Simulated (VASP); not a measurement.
# TaGa3 (I4/mmm) in VASP: single point with r2SCAN

Aim: the single point of TaGa3 with r2SCAN.

Everything below comes from runs of VASP 6.6.1. Logs are shortened: lines on timing, memory, paths and dates and some standing lists are left out, and cuts for length are marked.

## 1. The cell of the first run

It takes space group I4/mmm (No. 139, tetragonal). The conventional cell has a = 3.788 Å, b = 3.788 Å, c = 8.678 Å, α = 90.00°, β = 90.00°, γ = 90.00°. Within 3.5 Å of Ta (site symmetry 4/mmm) lie 12 Ga at 2.68 to 2.88 Å. Ga (site symmetry -4m2) has 8 Ga at 2.68 to 2.88 Å and 4 Ta at 2.88 Å within 3.5 Å. Within 3.5 Å of Ga (site symmetry 4/mmm) lie 4 Ta at 2.68 Å and 8 Ga at 2.88 Å.

## 2. Single point, r2SCAN

POSCAR

```
TaGa3
1.0
   -1.8941311696      1.8941311696      4.3389080255
    1.8941311696     -1.8941311696      4.3389080255
    1.8941311696      1.8941311696     -4.3389080255
Ta Ga
1 3
Direct
    0.0000000000      0.0000000000      0.0000000000
    0.7500000000      0.2500000000      0.5000000000
    0.2500000000      0.7500000000      0.5000000000
    0.5000000000      0.5000000000      0.0000000000
```

INCAR.step1

```
SYSTEM = TaGa3
ALGO = Normal ; EDIFF = 1E-4
ENCUT = 520 ; GGA = PE
ISMEAR = 1 ; LASPH = .True.
LCHARG = .False. ; LREAL = .False.
LWAVE = .True. ; NBANDS = 33
NELM = 100 ; PREC = Accurate
SIGMA = 0.0165
```

INCAR.step2

```
SYSTEM = TaGa3
ALGO = Normal ; EDIFF = 1E-7
ENCUT = 520 ; ISIF = 2
ISMEAR = 1 ; ISTART = 1
LASPH = .True. ; LCHARG = .False.
LMIXTAU = .True. ; LREAL = .False.
LWAVE = .False. ; METAGGA = R2SCAN
NBANDS = 33 ; NELM = 100
PREC = Accurate ; SIGMA = 0.0165
```

KPOINTS

```
k-points
0
Gamma
  8 8 8
  0 0 0
```

Potentials or basis: VASP PAW PBE potentials, release 64 (Ta_pv, Ga_d).

The run is started by

```bash
$ cat potpaw_PBE.64/Ta_pv/POTCAR potpaw_PBE.64/Ga_d/POTCAR > POTCAR
$ cp INCAR.step1 INCAR
$ mpirun -np 1 vasp_std > vasp.out
$ cp INCAR.step2 INCAR
$ mpirun -np 1 vasp_std > vasp.out
```

OUTCAR:

```text
SYSTEM = TaGa3
   EDIFF = 1E-7
   ENCUT = 520
   ISIF = 2
   ISMEAR = 1
   ISTART = 1
   LASPH = .True.
   LREAL = .False.
   METAGGA = R2SCAN
   NELM = 100
   PREC = Accurate

 ion  position               nearest neighbor table
   1  0.000  0.000  0.000-   4 2.68   4 2.68   4 2.68   4 2.68   3 2.88   2 2.88   3 2.88   3 2.88
                             2 2.88   2 2.88   3 2.88   2 2.88
   2  0.750  0.250  0.500-   3 2.68   3 2.68   3 2.68   3 2.68   4 2.88   1 2.88   4 2.88   1 2.88
                             4 2.88   4 2.88   1 2.88   1 2.88
   3  0.250  0.750  0.500-   2 2.68   2 2.68   2 2.68   2 2.68   4 2.88   1 2.88   4 2.88   4 2.88
                             1 2.88   1 2.88   4 2.88   1 2.88
   4  0.500  0.500  0.000-   1 2.68   1 2.68   1 2.68   1 2.68   3 2.88   2 2.88   3 2.88   2 2.88
                             3 2.88   3 2.88   2 2.88   2 2.88

  LATTYP: Found a body centered tetragonal cell.
 ALAT       =     3.7882623392
 C/A-ratio  =     2.2907114856

  Lattice vectors:

 A1 = (  -1.8941311696,   1.8941311696,   4.3389080255)
 A2 = (   1.8941311696,  -1.8941311696,   4.3389080255)
 A3 = (   1.8941311696,   1.8941311696,  -4.3389080255)

Analysis of symmetry for initial positions (statically):
=====================================================================
 Subroutine PRICEL returns:
 Original cell was already a primitive cell.

 Routine SETGRP: Setting up the symmetry group for a
 body centered tetragonal supercell.

 Subroutine GETGRP returns: Found 16 space group operations
 (whereof 16 operations were pure point group operations)
 out of a pool of 16 trial point group operations.

The static configuration has the point symmetry D_4h.

Analysis of symmetry for dynamics (positions and initial velocities):
=====================================================================
 Subroutine PRICEL returns:
 Original cell was already a primitive cell.

 Routine SETGRP: Setting up the symmetry group for a
 body centered tetragonal supercell.

 Subroutine GETGRP returns: Found 16 space group operations
 (whereof 16 operations were pure point group operations)
 out of a pool of 16 trial point group operations.

The dynamic configuration has the point symmetry D_4h.

 Subroutine INISYM returns: Found 16 space group operations
 (whereof 16 operations are pure point group operations),
 and found     1 'primitive' translations

----------------------------------------------------------------------------------------

                                     Primitive cell

  volume of cell :      62.2674

  direct lattice vectors                    reciprocal lattice vectors
    -1.894131170  1.894131170  4.338908026     0.000000000  0.263973271  0.115236368
     1.894131170 -1.894131170  4.338908026     0.263973271  0.000000000  0.115236368
     1.894131170  1.894131170 -4.338908026     0.263973271  0.263973271  0.000000000

  length of vectors
     5.099175289  5.099175289  5.099175289     0.288030047  0.288030047  0.373314580

  position of ions in fractional coordinates (direct lattice)
     0.000000000  0.000000000  0.000000000
     0.750000000  0.250000000  0.500000000
     0.250000000  0.750000000  0.500000000
     0.500000000  0.500000000  0.000000000

  ion indices of the primitive-cell ions
   primitive index   ion index
                 1           1
                 2           2
                 3           3
                 4           4

----------------------------------------------------------------------------------------

 KPOINTS: k-points

Automatic generation of k-mesh.
 Grid dimensions read from file:
 generate k-points for:    8    8    8

 Generating k-lattice:

  Cartesian coordinates                     Fractional coordinates (reciprocal lattice)
     0.000000000  0.032996659  0.014404546     0.125000000  0.000000000  0.000000000
     0.032996659  0.000000000  0.014404546     0.000000000  0.125000000  0.000000000
     0.032996659  0.032996659  0.000000000     0.000000000  0.000000000  0.125000000

  Length of vectors
     0.036003756  0.036003756  0.046664322

  Shift w.r.t. Gamma in fractional coordinates (k-lattice)
     0.000000000  0.000000000  0.000000000

 Subroutine IBZKPT returns following result:
 ===========================================

 Found     59 irreducible k-points:

 Following reciprocal coordinates:
            Coordinates               Weight
  0.000000  0.000000  0.000000      1.000000
  0.125000  0.000000 -0.000000      8.000000
  0.250000  0.000000 -0.000000      8.000000
  0.375000  0.000000 -0.000000      8.000000
  0.500000  0.000000 -0.000000      4.000000
  0.125000  0.125000 -0.000000      8.000000
[... 16 lines left out ...]
  0.250000  0.125000  0.125000     16.000000
  0.375000  0.125000  0.125000      8.000000
 [... further k-points ...]
   k-points           NKPTS =     59   k-points in BZ     NKDIM =     59   number of bands    NBANDS=     33
   number of dos      NEDOS =    301   number of ions     NIONS =      4
   total plane-waves  NPLWV =  64000
   dimension x,y,z NGX =    40 NGY =   40 NGZ =   40
   dimension x,y,z NGXF=    80 NGYF=   80 NGZF=   80
   ions per type =               1   3
   NGX,Y,Z   is equivalent  to a cutoff of  13.04, 13.04, 13.04 a.u.
   NGXF,Y,Z  is equivalent  to a cutoff of  26.08, 26.08, 26.08 a.u.
 SYSTEM =  TaGa3
   PREC   = accura    normal or accurate (medium, high low for compatibility)
   ISTART =      1    job   : 0-new  1-cont  2-samecut
   ICHARG =      0    charge: 1-file 2-atom 10-const
   ISPIN  =      1    spin polarized calculation?
   LNONCOLLINEAR =      F non collinear calculations
   LSORBIT =      F    spin-orbit coupling
   LASPH  =      T    aspherical Exc in radial PAW
   ENCUT  =  520.0 eV  38.22 Ry    6.18 a.u.   9.48  9.48  9.48*2*pi/ulx,y,z
   NELM   =    100;   NELMIN=  2; NELMDL=  0     # of ELM steps
   EDIFF  = 0.1E-06   stopping-criterion for ELM
   LREAL  =      F    real-space projection
   EDIFFG = 0.1E-05   stopping-criterion for IOM
   NSW    =      0    number of steps for IOM
   IBRION =     -1    ionic relax: 0-MD 1-quasi-New 2-CG
   NFREE  =      0    steps in history (QN), initial steepest desc. (CG)
   ISIF   =      2    stress and relaxation
   ISYM   =      2    0-nonsym 1-usesym 2-fastsym
   POTIM  = 0.5000    time-step for ionic-motion
   TEBEG  =    0.0;   TEEND  =   0.0 temperature during run
   PSTRESS=    0.0 pullay stress
   NELECT =      50.0000    total number of electrons
   NUPDOWN=      -1.0000    fix difference up-down
   EMIN   =  10.00;   EMAX   =-10.00  energy-range for DOS
   EFERMI =   0.00;   METHOD = LEGACY
   ISMEAR =     1;   SIGMA  =   0.02  broadening in eV -4-tet -1-fermi 0-gaus
   EFERMI_NEDOS =   21; number of points for ismear=-14 and -15
   IALGO  =     38    algorithm
   IMIX   =      4    mixing-type and parameters
     AMIX     =   0.40;   BMIX     =  1.00
     AMIX_MAG =   1.60;   BMIX_MAG =  1.00
  volume/ion in A,a.u.               =      15.57       105.05
  Fermi-wavevector in a.u.,A,eV,Ry     =   1.521638  2.875479 31.502684  2.315382
  Thomas-Fermi vector in A             =   2.630326
   LORBIT       =      0    0 simple, 1 ext, 2 COOP (PROOUT), +10 PAW based schemes
   METAGGA = R2SCAN    functional components
   LHFCALC =     F    Hartree Fock is set to
   AEXX    =    0.0000 exact exchange contribution
   IVDW    =     0    specifies the selected vdW correction
   LEPSILON=     F    determine dielectric tensor
   LRPA    =     F    only Hartree local field effects (RPA)
 non-spin polarized calculation
 Methfessel and Paxton  Order N= 1 SIGMA  =   0.02
  energy-cutoff  :      520.00
  volume of cell :       62.27
 maximum number of plane-waves:      1690
 NGX is ok and might be reduce to    40
   NGX = 19   NGY = 19   NGZ = 19

 number of electron      49.9999990 magnetization

 Free energy of the ion-electron system (eV)
  ---------------------------------------------------
  ext. energy  EPLUGINS =         0.00000000
  ---------------------------------------------------
  free energy    TOTEN  =       -83.71676211 eV

  energy without entropy =      -83.71666187  energy(sigma->0) =      -83.71672870

 E-fermi :   7.8149     XC(G=0): -13.6873

 val. band max:        7.8066630452   @ k =   0.5000   0.5000   0.3750
 cond. band min:       7.8178636665   @ k =  -0.3750   0.5000   0.3750
 fundamental gap:      0.0112006213
 Fermi energy:         7.8148857492

 k-point     1 :       0.0000    0.0000    0.0000
  band No.  band energies     occupation
      1     -28.4170      2.00000
      2     -28.4170      2.00000
      3     -28.2313      2.00000
      4      -8.5028      2.00000
      5      -8.4062      2.00000
      6      -8.3538      2.00000
[... 25 lines left out ...]
     32      12.3226      0.00000
     33      13.3824      0.00000

 k-point     2 :       0.1250    0.0000   -0.0000
  band No.  band energies     occupation
      1     -28.4262      2.00000
      2     -28.4166      2.00000
      3     -28.2308      2.00000
      4      -8.4776      2.00000
      5      -8.3955      2.00000
      6      -8.3346      2.00000
[... 25 lines left out ...]
     32      13.3126      0.00000
     33      14.5598      0.00000

 k-point     3 :       0.2500    0.0000   -0.0000
  band No.  band energies     occupation
      1     -28.4484      2.00000
      2     -28.4156      2.00000
      3     -28.2297      2.00000
      4      -8.4063      2.00000
      5      -8.3780      2.00000
      6      -8.3194      2.00000
[... 25 lines left out ...]
     32      13.5907      0.00000
     33      14.6173      0.00000

 k-point     4 :       0.3750    0.0000   -0.0000
  band No.  band energies     occupation
      1     -28.4704      2.00000
      2     -28.4146      2.00000
      3     -28.2287      2.00000
      4      -8.3649      2.00000
      5      -8.3431      2.00000
      6      -8.2955      2.00000
[... 25 lines left out ...]
     32      13.6923      0.00000
     33      14.7835      0.00000

 k-point     5 :       0.5000    0.0000   -0.0000
  band No.  band energies     occupation
      1     -28.4796      2.00000
      2     -28.4142      2.00000
      3     -28.2282      2.00000
      4      -8.3563      2.00000
      5      -8.3469      2.00000
      6      -8.2738      2.00000
[... 604 lines left out ...]
 k-point    22 :       0.1250    0.1250    0.1250
  band No.  band energies     occupation
      1     -28.4472      2.00000
      2     -28.4429      2.00000
      3     -28.2271      2.00000
      4      -8.4052      2.00000
      5      -8.3554      2.00000
      6      -8.3197      2.00000
[... 25 lines left out ...]
     32      14.5545      0.00000
     33      15.8733      0.00000

 k-point    23 :       0.2500    0.1250    0.1250
  band No.  band energies     occupation
      1     -28.4659      2.00000
      2     -28.4426      2.00000
      3     -28.2257      2.00000
      4      -8.3744      2.00000
      5      -8.3505      2.00000
      6      -8.3267      2.00000
[... 25 lines left out ...]
     32      14.5935      0.00000
     33      16.0017      0.00000

 k-point    24 :       0.3750    0.1250    0.1250
  band No.  band energies     occupation
      1     -28.4744      2.00000
      2     -28.4418      2.00000
      3     -28.2251      2.00000
      4      -8.3558      2.00000
      5      -8.3478      2.00000
      6      -8.3030      2.00000
[... 25 lines left out ...]
     32      13.8530      0.00000
     33      15.8668      0.00000

 [... further k-points ...]

------------------------ aborting loop because EDIFF is reached ----------------------------------------

  FORCE on cell =-STRESS in cart. coord.  units (eV):
  Direction    XX          YY          ZZ          XY          YZ          ZX
  --------------------------------------------------------------------------------------
  -------------------------------------------------------------------------------------
  Total        0.1182946      0.1182946      0.0893658      0.0000000      0.0000000      0.0000000
  in kB        3.0437926      3.0437926      2.2994358      0.0000000      0.0000000      0.0000000
  external PRESSURE =       2.7956737 kB  Pullay stress =       0.0000000 kB

 VOLUME and BASIS-vectors are now :
 -----------------------------------------------------------------------------
  energy-cutoff  :      520.00
  volume of cell :       62.27
      direct lattice vectors                 reciprocal lattice vectors
    -1.894131170  1.894131170  4.338908026     0.000000000  0.263973271  0.115236368
     1.894131170 -1.894131170  4.338908026     0.263973271  0.000000000  0.115236368
     1.894131170  1.894131170 -4.338908026     0.263973271  0.263973271  0.000000000

 POSITION                                       TOTAL-FORCE (eV/Angst)
 -----------------------------------------------------------------------------------
      0.00000      0.00000      0.00000         0.000000     -0.000000      0.000000
     -0.00000      1.89413      2.16945        -0.000000      0.000000     -0.000000
      1.89413     -0.00000      2.16945         0.000000     -0.000000     -0.000000
      0.00000      0.00000      4.33891         0.000000     -0.000000      0.000000
 -----------------------------------------------------------------------------------
    total drift:                               -0.000000     -0.000000      0.000000

  FREE ENERGIE OF THE ION-ELECTRON SYSTEM (eV)
  ---------------------------------------------------
  free  energy   TOTEN  =       -83.7167621075 eV

  energy  without entropy=      -83.7166618735  energy(sigma->0) =      -83.71672870
```

Wall time 14 min (1 thread of Intel Xeon Platinum 8259CL at 2.50GHz (Skylake/Cascade Lake), shared host); peak memory 0.32 GiB.

Results:

- Free energy: -83.7168 eV
- Pressure: 0.3 GPa
- Band gap on the k mesh: zero (bands 25 and 26 overlap by 0.53 eV)

Levels at points of the mesh, in eV from the Fermi level:
```
           k point  band 23  band 24  band 25  band 26  band 27  band 28
(0.00, 0.00, 0.00)    -2.78    -2.78    -0.29     0.44     1.25     1.25
(0.50, 0.00, 0.00)    -2.96    -1.73    -0.55     1.43     2.04     2.33
(0.50, 0.50, 0.00)    -4.16    -4.07    -2.73     1.71     1.86     2.01
(0.50, 0.50, 0.50)    -2.18    -1.45     0.10     0.10     0.48     3.61
```

Caveat: the PAW data sets were made with another functional, which shifts forces and pressure a little; spin-orbit coupling is left out, which moves the levels of the heavy elements.
